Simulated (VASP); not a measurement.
# KCaCl3 (Pm-3m) in VASP: single point with PBEsol

Aim: the single point of KCaCl3 with PBEsol.

Everything below comes from runs of VASP 6.6.1. Logs are shortened: lines on timing, memory, paths and dates and some standing lists are left out, and cuts for length are marked.

### 1 The cell of the first run

The structure is cubic, space group Pm-3m (No. 221). The conventional cell has a = 5.306 Å, b = 5.306 Å, c = 5.306 Å, α = 90.00°, β = 90.00°, γ = 90.00°. Within 4.9 Å of K (site symmetry m-3m) lie 12 Cl at 3.75 Å and 8 Ca at 4.59 Å. Within 3.5 Å of Ca (site symmetry m-3m) lie 6 Cl at 2.65 Å. Within 3.5 Å of Cl (site symmetry 4/mmm) lie 2 Ca at 2.65 Å.

### 2 Single point, PBEsol

INCAR

```
SYSTEM = KCaCl3
ALGO = Normal
EDIFF = 1E-6
ENCUT = 500
GGA = PS
GGA_COMPAT = .FALSE.
ISIF = 2
ISMEAR = 0
LASPH = .TRUE.
LCHARG = .TRUE.
LELF = .TRUE.
LREAL = .FALSE.
LVHAR = .TRUE.
LWAVE = .FALSE.
NBANDS = 28
NELM = 120
PREC = Accurate
SIGMA = 0.02
```

KPOINTS

```
k-points
0
G
  4 4 4
  0 0 0
```

POSCAR

```
KCaCl3
1.0
    5.3057653136      0.0000000000      0.0000000000
    0.0000000000      5.3057653136      0.0000000000
    0.0000000000      0.0000000000      5.3057653136
K Ca Cl
1 1 3
Direct
    0.0000000000      0.0000000000      0.0000000000
    0.5000000000      0.5000000000      0.5000000000
    0.0000000000      0.5000000000      0.5000000000
    0.5000000000      0.0000000000      0.5000000000
    0.5000000000      0.5000000000      0.0000000000
```

Potentials or basis: VASP PAW PBE potentials, release 64 (K_sv, Ca_sv, Cl).

Command:

```
$ cat potpaw_PBE.64/K_sv/POTCAR potpaw_PBE.64/Ca_sv/POTCAR potpaw_PBE.64/Cl/POTCAR > POTCAR
$ mpirun -np 1 vasp_std > vasp.out
```

OUTCAR:

```text
SYSTEM = KCaCl3
   EDIFF = 1E-6
   ENCUT = 500
   GGA = PS
   ISIF = 2
   ISMEAR = 0
   LASPH = .TRUE.
   LREAL = .FALSE.
   NELM = 120
   PREC = Accurate

 ion  position               nearest neighbor table
   1  0.000  0.000  0.000-
   2  0.500  0.500  0.500-   3 2.65   4 2.65   5 2.65   5 2.65   4 2.65   3 2.65
   3  0.000  0.500  0.500-   2 2.65   2 2.65
   4  0.500  0.000  0.500-   2 2.65   2 2.65
   5  0.500  0.500  0.000-   2 2.65   2 2.65

  LATTYP: Found a simple cubic cell.
 ALAT       =     5.3057653136

  Lattice vectors:

 A1 = (   5.3057653136,   0.0000000000,   0.0000000000)
 A2 = (   0.0000000000,   5.3057653136,   0.0000000000)
 A3 = (   0.0000000000,   0.0000000000,   5.3057653136)

Analysis of symmetry for initial positions (statically):
=====================================================================
 Subroutine PRICEL returns:
 Original cell was already a primitive cell.

 Routine SETGRP: Setting up the symmetry group for a
 simple cubic supercell.

 Subroutine GETGRP returns: Found 48 space group operations
 (whereof 48 operations were pure point group operations)
 out of a pool of 48 trial point group operations.

The static configuration has the point symmetry O_h .

Analysis of symmetry for dynamics (positions and initial velocities):
=====================================================================
 Subroutine PRICEL returns:
 Original cell was already a primitive cell.

 Routine SETGRP: Setting up the symmetry group for a
 simple cubic supercell.

 Subroutine GETGRP returns: Found 48 space group operations
 (whereof 48 operations were pure point group operations)
 out of a pool of 48 trial point group operations.

The dynamic configuration has the point symmetry O_h .

 Subroutine INISYM returns: Found 48 space group operations
 (whereof 48 operations are pure point group operations),
 and found     1 'primitive' translations

----------------------------------------------------------------------------------------

                                     Primitive cell

  volume of cell :     149.3634

  direct lattice vectors                    reciprocal lattice vectors
[... 73 lines left out ...]
   LNONCOLLINEAR =      F non collinear calculations
   LSORBIT =      F    spin-orbit coupling
   LASPH  =      T    aspherical Exc in radial PAW
   ENCUT  =  500.0 eV  36.75 Ry    6.06 a.u.   9.67  9.67  9.67*2*pi/ulx,y,z
   NELM   =    120;   NELMIN=  2; NELMDL= -5     # of ELM steps
   EDIFF  = 0.1E-05   stopping-criterion for ELM
   LREAL  =      F    real-space projection
   EDIFFG = 0.1E-04   stopping-criterion for IOM
   NSW    =      0    number of steps for IOM
   IBRION =     -1    ionic relax: 0-MD 1-quasi-New 2-CG
   NFREE  =      0    steps in history (QN), initial steepest desc. (CG)
   ISIF   =      2    stress and relaxation
   ISYM   =      2    0-nonsym 1-usesym 2-fastsym
   POTIM  = 0.5000    time-step for ionic-motion
   TEBEG  =    0.0;   TEEND  =   0.0 temperature during run
   PSTRESS=    0.0 pullay stress
   NELECT =      40.0000    total number of electrons
   NUPDOWN=      -1.0000    fix difference up-down
   EMIN   =  10.00;   EMAX   =-10.00  energy-range for DOS
   EFERMI =   0.00;   METHOD = LEGACY
   ISMEAR =     0;   SIGMA  =   0.02  broadening in eV -4-tet -1-fermi 0-gaus
   EFERMI_NEDOS =   21; number of points for ismear=-14 and -15
   IALGO  =     38    algorithm
   IMIX   =      4    mixing-type and parameters
     AMIX     =   0.40;   BMIX     =  1.00
     AMIX_MAG =   1.60;   BMIX_MAG =  1.00
  volume/ion in A,a.u.               =      29.87       201.59
  Fermi-wavevector in a.u.,A,eV,Ry     =   1.055229  1.994094 15.150205  1.113509
  Thomas-Fermi vector in A             =   2.190419
   LORBIT       =      0    0 simple, 1 ext, 2 COOP (PROOUT), +10 PAW based schemes
   GGA     = PS    functional components
   LHFCALC =     F    Hartree Fock is set to
   AEXX    =    0.0000 exact exchange contribution
   IVDW    =     0    specifies the selected vdW correction
   LEPSILON=     F    determine dielectric tensor
   LRPA    =     F    only Hartree local field effects (RPA)
 non-spin polarized calculation
 Gauss-broadening in eV      SIGMA  =   0.02
  energy-cutoff  :      500.00
  volume of cell :      149.36
 maximum number of plane-waves:      3840
 NGX is ok and might be reduce to    40
   NGX = 19   NGY = 19   NGZ = 19

 number of electron      39.9999980 magnetization

 Free energy of the ion-electron system (eV)
  ---------------------------------------------------
  ext. energy  EPLUGINS =         0.00000000
  ---------------------------------------------------
  free energy    TOTEN  =       -20.22886546 eV

  energy without entropy =      -20.22886546  energy(sigma->0) =      -20.22886546

 E-fermi :  -0.8422     XC(G=0):  -7.9219

 val. band max:       -0.9312840084   @ k =   0.5000   0.5000   0.5000
 cond. band min:       3.8126910741   @ k =   0.0000   0.0000   0.0000
 fundamental gap:      4.7439750825
 Fermi energy:        -0.8422444748

 k-point     1 :       0.0000    0.0000    0.0000
  band No.  band energies     occupation
      1     -38.6355      2.00000
      2     -29.0534      2.00000
      3     -19.8067      2.00000
      4     -19.8067      2.00000
      5     -19.8067      2.00000
      6     -13.8807      2.00000
[... 299 lines left out ...]
     27       6.7892      0.00000
     28       8.8932      0.00000

------------------------ aborting loop because EDIFF is reached ----------------------------------------

  FORCE on cell =-STRESS in cart. coord.  units (eV):
  Direction    XX          YY          ZZ          XY          YZ          ZX
  --------------------------------------------------------------------------------------
  -------------------------------------------------------------------------------------
  Total        0.0490130      0.0490130      0.0490130     -0.0000000      0.0000000      0.0000000
  in kB        0.5257480      0.5257480      0.5257480     -0.0000000      0.0000000      0.0000000
  external PRESSURE =       0.5257480 kB  Pullay stress =       0.0000000 kB

 VOLUME and BASIS-vectors are now :
 -----------------------------------------------------------------------------
  energy-cutoff  :      500.00
  volume of cell :      149.36
      direct lattice vectors                 reciprocal lattice vectors
     5.305765314  0.000000000  0.000000000     0.188474224  0.000000000  0.000000000
     0.000000000  5.305765314  0.000000000     0.000000000  0.188474224  0.000000000
     0.000000000  0.000000000  5.305765314     0.000000000  0.000000000  0.188474224

 POSITION                                       TOTAL-FORCE (eV/Angst)
 -----------------------------------------------------------------------------------
      0.00000      0.00000      0.00000         0.000000      0.000000      0.000000
      2.65288      2.65288      2.65288         0.000000      0.000000      0.000000
      0.00000      2.65288      2.65288         0.000000      0.000000      0.000000
      2.65288      0.00000      2.65288         0.000000      0.000000      0.000000
      2.65288      2.65288      0.00000         0.000000      0.000000      0.000000
 -----------------------------------------------------------------------------------
    total drift:                                0.000000      0.000000     -0.000000

  FREE ENERGIE OF THE ION-ELECTRON SYSTEM (eV)
  ---------------------------------------------------
  free  energy   TOTEN  =       -20.2288654638 eV

  energy  without entropy=      -20.2288654638  energy(sigma->0) =      -20.22886546
```

Run time: 46 s. Hardware: 1 thread of Intel Xeon (Emerald Rapids), shared host; peak memory 0.25 GiB.

What came out:

```
Free energy            : -20.2289 eV
Pressure               : 0.1 GPa
Band gap on the k mesh : 4.74 eV (least direct gap 5.02 eV)
```

Caveat: the PAW data sets were made with another functional, which shifts forces and pressure a little. A k mesh can miss the band edges.
